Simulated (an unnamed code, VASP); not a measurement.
# GaSb in two plane-wave programs, part 2 of 3

Wanted: the spread between two codes on one cell, functional and k mesh. The structure shown is the end of the unnamed-code relaxation below.

VASP 6.6.1 and the unnamed code.

So far: The structure; the unnamed code: relaxation, LDA.

### Step 3. VASP: single point, LDA

Level of this step: LDA; plane waves and PAW (Ga_d, Sb) (VASP).

The same cell, functional (in two slightly different forms), mesh and smearing now go to VASP, with its own data sets.

Lines of VASP's logs that name or quote its potential files are left out.

Contents of INCAR:

```
SYSTEM = GaSb
PREC = Accurate
ENCUT = 500
EDIFF = 1E-06
NELM = 120
ISMEAR = 0
SIGMA = 0.015
LREAL = .FALSE.
ALGO = Normal
GGA = PW92
NBANDS = 15
LORBIT = 11
LWAVE = .FALSE.
LCHARG = .FALSE.
ISIF = 2
ISYM = 2
LASPH = .TRUE.
GGA_COMPAT = .FALSE.
EFERMI = MIDGAP
KPAR = 2
```

Contents of POSCAR:

```
GaSb
1.0
   -0.0003640927      2.9199985943      2.9199985943
    2.9199985943     -0.0003640927      2.9199985943
    2.9199985943      2.9199985943     -0.0003640927
Ga Sb
1 1
Direct
    0.0000182774      0.0000182774      0.0000182774
    0.7499817226      0.7499817226      0.7499817226
```

Contents of KPOINTS:

```
Points of the shifted mesh
1728
Reciprocal
 0.0416666667  0.0416666667  0.0416666667 1
 0.0416666667  0.0416666667  0.1250000000 1
 0.0416666667  0.0416666667  0.2083333333 1
 0.0416666667  0.0416666667  0.2916666667 1
 0.0416666667  0.0416666667  0.3750000000 1
 0.0416666667  0.0416666667  0.4583333333 1
 0.0416666667  0.0416666667  0.5416666667 1
 0.0416666667  0.0416666667  0.6250000000 1
 0.0416666667  0.0416666667  0.7083333333 1
 0.0416666667  0.0416666667  0.7916666667 1
 0.0416666667  0.0416666667  0.8750000000 1
 0.0416666667  0.0416666667  0.9583333333 1
 0.0416666667  0.1250000000  0.0416666667 1
 0.0416666667  0.1250000000  0.1250000000 1
 0.0416666667  0.1250000000  0.2083333333 1
 0.0416666667  0.1250000000  0.2916666667 1
 0.0416666667  0.1250000000  0.3750000000 1
 0.0416666667  0.1250000000  0.4583333333 1
 0.0416666667  0.1250000000  0.5416666667 1
 0.0416666667  0.1250000000  0.6250000000 1
 0.0416666667  0.1250000000  0.7083333333 1
 0.0416666667  0.1250000000  0.7916666667 1
 0.0416666667  0.1250000000  0.8750000000 1
 0.0416666667  0.1250000000  0.9583333333 1
 0.0416666667  0.2083333333  0.0416666667 1
 0.0416666667  0.2083333333  0.1250000000 1
 0.0416666667  0.2083333333  0.2083333333 1
 0.0416666667  0.2083333333  0.2916666667 1
 0.0416666667  0.2083333333  0.3750000000 1
 0.0416666667  0.2083333333  0.4583333333 1
 0.0416666667  0.2083333333  0.5416666667 1
 0.0416666667  0.2083333333  0.6250000000 1
 0.0416666667  0.2083333333  0.7083333333 1
 0.0416666667  0.2083333333  0.7916666667 1
 0.0416666667  0.2083333333  0.8750000000 1
 0.0416666667  0.2083333333  0.9583333333 1
 0.0416666667  0.2916666667  0.0416666667 1
 0.0416666667  0.2916666667  0.1250000000 1
 0.0416666667  0.2916666667  0.2083333333 1
 0.0416666667  0.2916666667  0.2916666667 1
 0.0416666667  0.2916666667  0.3750000000 1
 0.0416666667  0.2916666667  0.4583333333 1
 0.0416666667  0.2916666667  0.5416666667 1
 0.0416666667  0.2916666667  0.6250000000 1
 0.0416666667  0.2916666667  0.7083333333 1
 0.0416666667  0.2916666667  0.7916666667 1
 0.0416666667  0.2916666667  0.8750000000 1
 0.0416666667  0.2916666667  0.9583333333 1
 0.0416666667  0.3750000000  0.0416666667 1
 0.0416666667  0.3750000000  0.1250000000 1
 0.0416666667  0.3750000000  0.2083333333 1
 0.0416666667  0.3750000000  0.2916666667 1
 0.0416666667  0.3750000000  0.3750000000 1
 0.0416666667  0.3750000000  0.4583333333 1
 0.0416666667  0.3750000000  0.5416666667 1
 0.0416666667  0.3750000000  0.6250000000 1
 0.0416666667  0.3750000000  0.7083333333 1
 0.0416666667  0.3750000000  0.7916666667 1
 0.0416666667  0.3750000000  0.8750000000 1
 0.0416666667  0.3750000000  0.9583333333 1
 0.0416666667  0.4583333333  0.0416666667 1
 0.0416666667  0.4583333333  0.1250000000 1
 0.0416666667  0.4583333333  0.2083333333 1
 0.0416666667  0.4583333333  0.2916666667 1
 0.0416666667  0.4583333333  0.3750000000 1
 0.0416666667  0.4583333333  0.4583333333 1
 0.0416666667  0.4583333333  0.5416666667 1
 0.0416666667  0.4583333333  0.6250000000 1
 0.0416666667  0.4583333333  0.7083333333 1
 0.0416666667  0.4583333333  0.7916666667 1
 0.0416666667  0.4583333333  0.8750000000 1
 0.0416666667  0.4583333333  0.9583333333 1
 0.0416666667  0.5416666667  0.0416666667 1
 0.0416666667  0.5416666667  0.1250000000 1
 0.0416666667  0.5416666667  0.2083333333 1
 0.0416666667  0.5416666667  0.2916666667 1
 0.0416666667  0.5416666667  0.3750000000 1
 0.0416666667  0.5416666667  0.4583333333 1
 0.0416666667  0.5416666667  0.5416666667 1
 0.0416666667  0.5416666667  0.6250000000 1
 0.0416666667  0.5416666667  0.7083333333 1
 0.0416666667  0.5416666667  0.7916666667 1
 0.0416666667  0.5416666667  0.8750000000 1
 0.0416666667  0.5416666667  0.9583333333 1
 0.0416666667  0.6250000000  0.0416666667 1
 0.0416666667  0.6250000000  0.1250000000 1
 0.0416666667  0.6250000000  0.2083333333 1
 0.0416666667  0.6250000000  0.2916666667 1
 0.0416666667  0.6250000000  0.3750000000 1
 0.0416666667  0.6250000000  0.4583333333 1
 0.0416666667  0.6250000000  0.5416666667 1
 0.0416666667  0.6250000000  0.6250000000 1
 0.0416666667  0.6250000000  0.7083333333 1
 0.0416666667  0.6250000000  0.7916666667 1
 0.0416666667  0.6250000000  0.8750000000 1
 0.0416666667  0.6250000000  0.9583333333 1
 0.0416666667  0.7083333333  0.0416666667 1
 0.0416666667  0.7083333333  0.1250000000 1
 0.0416666667  0.7083333333  0.2083333333 1
 0.0416666667  0.7083333333  0.2916666667 1
 0.0416666667  0.7083333333  0.3750000000 1
 0.0416666667  0.7083333333  0.4583333333 1
 0.0416666667  0.7083333333  0.5416666667 1
 0.0416666667  0.7083333333  0.6250000000 1
 0.0416666667  0.7083333333  0.7083333333 1
 0.0416666667  0.7083333333  0.7916666667 1
 0.0416666667  0.7083333333  0.8750000000 1
 0.0416666667  0.7083333333  0.9583333333 1
 0.0416666667  0.7916666667  0.0416666667 1
 0.0416666667  0.7916666667  0.1250000000 1
 0.0416666667  0.7916666667  0.2083333333 1
 0.0416666667  0.7916666667  0.2916666667 1
[... 1390 lines left out ...]
 0.8750000000  0.4583333333  0.1250000000 1
 0.8750000000  0.4583333333  0.2083333333 1
 0.8750000000  0.4583333333  0.2916666667 1
 0.8750000000  0.4583333333  0.3750000000 1
 0.8750000000  0.4583333333  0.4583333333 1
 0.8750000000  0.4583333333  0.5416666667 1
 0.8750000000  0.4583333333  0.6250000000 1
 0.8750000000  0.4583333333  0.7083333333 1
 0.8750000000  0.4583333333  0.7916666667 1
 0.8750000000  0.4583333333  0.8750000000 1
 0.8750000000  0.4583333333  0.9583333333 1
 0.8750000000  0.5416666667  0.0416666667 1
 0.8750000000  0.5416666667  0.1250000000 1
 0.8750000000  0.5416666667  0.2083333333 1
 0.8750000000  0.5416666667  0.2916666667 1
 0.8750000000  0.5416666667  0.3750000000 1
 0.8750000000  0.5416666667  0.4583333333 1
 0.8750000000  0.5416666667  0.5416666667 1
 0.8750000000  0.5416666667  0.6250000000 1
 0.8750000000  0.5416666667  0.7083333333 1
 0.8750000000  0.5416666667  0.7916666667 1
 0.8750000000  0.5416666667  0.8750000000 1
 0.8750000000  0.5416666667  0.9583333333 1
 0.8750000000  0.6250000000  0.0416666667 1
 0.8750000000  0.6250000000  0.1250000000 1
 0.8750000000  0.6250000000  0.2083333333 1
 0.8750000000  0.6250000000  0.2916666667 1
 0.8750000000  0.6250000000  0.3750000000 1
 0.8750000000  0.6250000000  0.4583333333 1
 0.8750000000  0.6250000000  0.5416666667 1
 0.8750000000  0.6250000000  0.6250000000 1
 0.8750000000  0.6250000000  0.7083333333 1
 0.8750000000  0.6250000000  0.7916666667 1
 0.8750000000  0.6250000000  0.8750000000 1
 0.8750000000  0.6250000000  0.9583333333 1
 0.8750000000  0.7083333333  0.0416666667 1
 0.8750000000  0.7083333333  0.1250000000 1
 0.8750000000  0.7083333333  0.2083333333 1
 0.8750000000  0.7083333333  0.2916666667 1
 0.8750000000  0.7083333333  0.3750000000 1
 0.8750000000  0.7083333333  0.4583333333 1
 0.8750000000  0.7083333333  0.5416666667 1
 0.8750000000  0.7083333333  0.6250000000 1
 0.8750000000  0.7083333333  0.7083333333 1
 0.8750000000  0.7083333333  0.7916666667 1
 0.8750000000  0.7083333333  0.8750000000 1
 0.8750000000  0.7083333333  0.9583333333 1
 0.8750000000  0.7916666667  0.0416666667 1
 0.8750000000  0.7916666667  0.1250000000 1
 0.8750000000  0.7916666667  0.2083333333 1
 0.8750000000  0.7916666667  0.2916666667 1
 0.8750000000  0.7916666667  0.3750000000 1
 0.8750000000  0.7916666667  0.4583333333 1
 0.8750000000  0.7916666667  0.5416666667 1
 0.8750000000  0.7916666667  0.6250000000 1
 0.8750000000  0.7916666667  0.7083333333 1
 0.8750000000  0.7916666667  0.7916666667 1
 0.8750000000  0.7916666667  0.8750000000 1
 0.8750000000  0.7916666667  0.9583333333 1
 0.8750000000  0.8750000000  0.0416666667 1
 0.8750000000  0.8750000000  0.1250000000 1
 0.8750000000  0.8750000000  0.2083333333 1
 0.8750000000  0.8750000000  0.2916666667 1
 0.8750000000  0.8750000000  0.3750000000 1
 0.8750000000  0.8750000000  0.4583333333 1
 0.8750000000  0.8750000000  0.5416666667 1
 0.8750000000  0.8750000000  0.6250000000 1
 0.8750000000  0.8750000000  0.7083333333 1
 0.8750000000  0.8750000000  0.7916666667 1
 0.8750000000  0.8750000000  0.8750000000 1
 0.8750000000  0.8750000000  0.9583333333 1
 0.8750000000  0.9583333333  0.0416666667 1
 0.8750000000  0.9583333333  0.1250000000 1
 0.8750000000  0.9583333333  0.2083333333 1
 0.8750000000  0.9583333333  0.2916666667 1
 0.8750000000  0.9583333333  0.3750000000 1
 0.8750000000  0.9583333333  0.4583333333 1
 0.8750000000  0.9583333333  0.5416666667 1
 0.8750000000  0.9583333333  0.6250000000 1
 0.8750000000  0.9583333333  0.7083333333 1
 0.8750000000  0.9583333333  0.7916666667 1
 0.8750000000  0.9583333333  0.8750000000 1
 0.8750000000  0.9583333333  0.9583333333 1
 0.9583333333  0.0416666667  0.0416666667 1
 0.9583333333  0.0416666667  0.1250000000 1
 0.9583333333  0.0416666667  0.2083333333 1
 0.9583333333  0.0416666667  0.2916666667 1
 0.9583333333  0.0416666667  0.3750000000 1
 0.9583333333  0.0416666667  0.4583333333 1
 0.9583333333  0.0416666667  0.5416666667 1
 0.9583333333  0.0416666667  0.6250000000 1
 0.9583333333  0.0416666667  0.7083333333 1
 0.9583333333  0.0416666667  0.7916666667 1
 0.9583333333  0.0416666667  0.8750000000 1
 0.9583333333  0.0416666667  0.9583333333 1
 0.9583333333  0.1250000000  0.0416666667 1
 0.9583333333  0.1250000000  0.1250000000 1
 0.9583333333  0.1250000000  0.2083333333 1
 0.9583333333  0.1250000000  0.2916666667 1
 0.9583333333  0.1250000000  0.3750000000 1
 0.9583333333  0.1250000000  0.4583333333 1
 0.9583333333  0.1250000000  0.5416666667 1
 0.9583333333  0.1250000000  0.6250000000 1
 0.9583333333  0.1250000000  0.7083333333 1
 0.9583333333  0.1250000000  0.7916666667 1
 0.9583333333  0.1250000000  0.8750000000 1
 0.9583333333  0.1250000000  0.9583333333 1
 0.9583333333  0.2083333333  0.0416666667 1
 0.9583333333  0.2083333333  0.1250000000 1
 0.9583333333  0.2083333333  0.2083333333 1
 0.9583333333  0.2083333333  0.2916666667 1
 0.9583333333  0.2083333333  0.3750000000 1
 0.9583333333  0.2083333333  0.4583333333 1
 0.9583333333  0.2083333333  0.5416666667 1
 0.9583333333  0.2083333333  0.6250000000 1
 0.9583333333  0.2083333333  0.7083333333 1
 0.9583333333  0.2083333333  0.7916666667 1
 0.9583333333  0.2083333333  0.8750000000 1
 0.9583333333  0.2083333333  0.9583333333 1
 0.9583333333  0.2916666667  0.0416666667 1
 0.9583333333  0.2916666667  0.1250000000 1
 0.9583333333  0.2916666667  0.2083333333 1
 0.9583333333  0.2916666667  0.2916666667 1
 0.9583333333  0.2916666667  0.3750000000 1
 0.9583333333  0.2916666667  0.4583333333 1
 0.9583333333  0.2916666667  0.5416666667 1
 0.9583333333  0.2916666667  0.6250000000 1
 0.9583333333  0.2916666667  0.7083333333 1
 0.9583333333  0.2916666667  0.7916666667 1
 0.9583333333  0.2916666667  0.8750000000 1
 0.9583333333  0.2916666667  0.9583333333 1
 0.9583333333  0.3750000000  0.0416666667 1
 0.9583333333  0.3750000000  0.1250000000 1
 0.9583333333  0.3750000000  0.2083333333 1
 0.9583333333  0.3750000000  0.2916666667 1
 0.9583333333  0.3750000000  0.3750000000 1
 0.9583333333  0.3750000000  0.4583333333 1
 0.9583333333  0.3750000000  0.5416666667 1
 0.9583333333  0.3750000000  0.6250000000 1
 0.9583333333  0.3750000000  0.7083333333 1
 0.9583333333  0.3750000000  0.7916666667 1
 0.9583333333  0.3750000000  0.8750000000 1
 0.9583333333  0.3750000000  0.9583333333 1
 0.9583333333  0.4583333333  0.0416666667 1
 0.9583333333  0.4583333333  0.1250000000 1
 0.9583333333  0.4583333333  0.2083333333 1
 0.9583333333  0.4583333333  0.2916666667 1
 0.9583333333  0.4583333333  0.3750000000 1
 0.9583333333  0.4583333333  0.4583333333 1
 0.9583333333  0.4583333333  0.5416666667 1
 0.9583333333  0.4583333333  0.6250000000 1
 0.9583333333  0.4583333333  0.7083333333 1
 0.9583333333  0.4583333333  0.7916666667 1
 0.9583333333  0.4583333333  0.8750000000 1
 0.9583333333  0.4583333333  0.9583333333 1
 0.9583333333  0.5416666667  0.0416666667 1
 0.9583333333  0.5416666667  0.1250000000 1
 0.9583333333  0.5416666667  0.2083333333 1
 0.9583333333  0.5416666667  0.2916666667 1
 0.9583333333  0.5416666667  0.3750000000 1
 0.9583333333  0.5416666667  0.4583333333 1
 0.9583333333  0.5416666667  0.5416666667 1
 0.9583333333  0.5416666667  0.6250000000 1
 0.9583333333  0.5416666667  0.7083333333 1
 0.9583333333  0.5416666667  0.7916666667 1
 0.9583333333  0.5416666667  0.8750000000 1
 0.9583333333  0.5416666667  0.9583333333 1
 0.9583333333  0.6250000000  0.0416666667 1
 0.9583333333  0.6250000000  0.1250000000 1
 0.9583333333  0.6250000000  0.2083333333 1
 0.9583333333  0.6250000000  0.2916666667 1
 0.9583333333  0.6250000000  0.3750000000 1
 0.9583333333  0.6250000000  0.4583333333 1
 0.9583333333  0.6250000000  0.5416666667 1
 0.9583333333  0.6250000000  0.6250000000 1
 0.9583333333  0.6250000000  0.7083333333 1
 0.9583333333  0.6250000000  0.7916666667 1
 0.9583333333  0.6250000000  0.8750000000 1
 0.9583333333  0.6250000000  0.9583333333 1
 0.9583333333  0.7083333333  0.0416666667 1
 0.9583333333  0.7083333333  0.1250000000 1
 0.9583333333  0.7083333333  0.2083333333 1
 0.9583333333  0.7083333333  0.2916666667 1
 0.9583333333  0.7083333333  0.3750000000 1
 0.9583333333  0.7083333333  0.4583333333 1
 0.9583333333  0.7083333333  0.5416666667 1
 0.9583333333  0.7083333333  0.6250000000 1
 0.9583333333  0.7083333333  0.7083333333 1
 0.9583333333  0.7083333333  0.7916666667 1
 0.9583333333  0.7083333333  0.8750000000 1
 0.9583333333  0.7083333333  0.9583333333 1
 0.9583333333  0.7916666667  0.0416666667 1
 0.9583333333  0.7916666667  0.1250000000 1
 0.9583333333  0.7916666667  0.2083333333 1
 0.9583333333  0.7916666667  0.2916666667 1
 0.9583333333  0.7916666667  0.3750000000 1
 0.9583333333  0.7916666667  0.4583333333 1
 0.9583333333  0.7916666667  0.5416666667 1
 0.9583333333  0.7916666667  0.6250000000 1
 0.9583333333  0.7916666667  0.7083333333 1
 0.9583333333  0.7916666667  0.7916666667 1
 0.9583333333  0.7916666667  0.8750000000 1
 0.9583333333  0.7916666667  0.9583333333 1
 0.9583333333  0.8750000000  0.0416666667 1
 0.9583333333  0.8750000000  0.1250000000 1
 0.9583333333  0.8750000000  0.2083333333 1
 0.9583333333  0.8750000000  0.2916666667 1
 0.9583333333  0.8750000000  0.3750000000 1
 0.9583333333  0.8750000000  0.4583333333 1
 0.9583333333  0.8750000000  0.5416666667 1
 0.9583333333  0.8750000000  0.6250000000 1
 0.9583333333  0.8750000000  0.7083333333 1
 0.9583333333  0.8750000000  0.7916666667 1
 0.9583333333  0.8750000000  0.8750000000 1
 0.9583333333  0.8750000000  0.9583333333 1
 0.9583333333  0.9583333333  0.0416666667 1
 0.9583333333  0.9583333333  0.1250000000 1
 0.9583333333  0.9583333333  0.2083333333 1
 0.9583333333  0.9583333333  0.2916666667 1
 0.9583333333  0.9583333333  0.3750000000 1
 0.9583333333  0.9583333333  0.4583333333 1
 0.9583333333  0.9583333333  0.5416666667 1
 0.9583333333  0.9583333333  0.6250000000 1
 0.9583333333  0.9583333333  0.7083333333 1
 0.9583333333  0.9583333333  0.7916666667 1
 0.9583333333  0.9583333333  0.8750000000 1
 0.9583333333  0.9583333333  0.9583333333 1
```

The projector-augmented-wave data sets are Ga_d and Sb (LDA family, release 64).

Command:

```
$ mpirun -np 2 vasp_std
```

Log:

```text
[banner, memory and clock lines left out]
running    2 mpi-ranks, on    1 nodes
 distrk:  each k-point on    1 cores,    2 groups
 distr:  one band on    1 cores,    1 groups

 POSCAR found type information on POSCAR GaSb
 POSCAR found :  2 types and       2 ions
|                                                                             |
|               ----> ADVICE to this user running VASP <----                  |
|                                                                             |
|     You enforced a specific xc type in the INCAR file but a different       |
|     [... a line on the potential file left out ...]
|     I HOPE YOU KNOW WHAT YOU ARE DOING!                                     |
|                                                                             |

 LDA part: xc-table for (Slater(with rela. corr.)+PW92), standard interpolation
 POSCAR, INCAR and KPOINTS ok, starting setup
 FFT: planning ... GRIDC
 FFT: planning ... GRID_SOFT
 FFT: planning ... GRID
 WAVECAR not read
 entering main loop
       N       E                     dE             d eps       ncg     rms          rms(c)
DAV:   1     0.823164327334E+02    0.82316E+02   -0.85830E+03 52567   0.152E+03
DAV:   2    -0.232598181240E+01   -0.84642E+02   -0.81587E+02 60429   0.308E+02
DAV:   3    -0.858916087290E+01   -0.62632E+01   -0.62421E+01 61829   0.686E+01
DAV:   4    -0.870020691461E+01   -0.11105E+00   -0.11103E+00 64911   0.103E+01
DAV:   5    -0.870280425493E+01   -0.25973E-02   -0.25973E-02 65963   0.138E+00    0.392E+00
DAV:   6    -0.858794731763E+01    0.11486E+00   -0.83034E-02 77699   0.485E+00    0.231E+00
DAV:   7    -0.854121138813E+01    0.46736E-01   -0.71904E-02 59386   0.217E+00    0.320E-01
DAV:   8    -0.854118385810E+01    0.27530E-04   -0.57412E-03 64170   0.947E-01    0.138E-01
DAV:   9    -0.854123448671E+01   -0.50629E-04   -0.40589E-04 61741   0.175E-01    0.499E-02
DAV:  10    -0.854122363525E+01    0.10851E-04   -0.21007E-05 67530   0.417E-02    0.140E-02
DAV:  11    -0.854122568684E+01   -0.20516E-05   -0.44669E-06 60478   0.190E-02    0.589E-03
DAV:  12    -0.854122563285E+01    0.53994E-07   -0.21271E-07 39087   0.356E-03
   1 F= -.85412256E+01 E0= -.85412256E+01  d E =0.000000E+00
```

Hardware: 2 MPI ranks of Intel Xeon Platinum 8559C (Emerald Rapids), shared host.

[end of part 2 of 3]

[Lines on the potential files, build, host, timing and source positions are cut from VASP's logs without a mark.]

[Logs are printed without paths, hosts, clocks, repeated set-up lines and the standing remarks that a program may print on its own settings, such as how far it seeks lower states.]

[Hosts, paths, dates, database ids (printed as entryN), source tags and the programs' standing remarks are cut or masked in the printed files.]

[VASP runs that did not converge can be left out without a line of their own.]
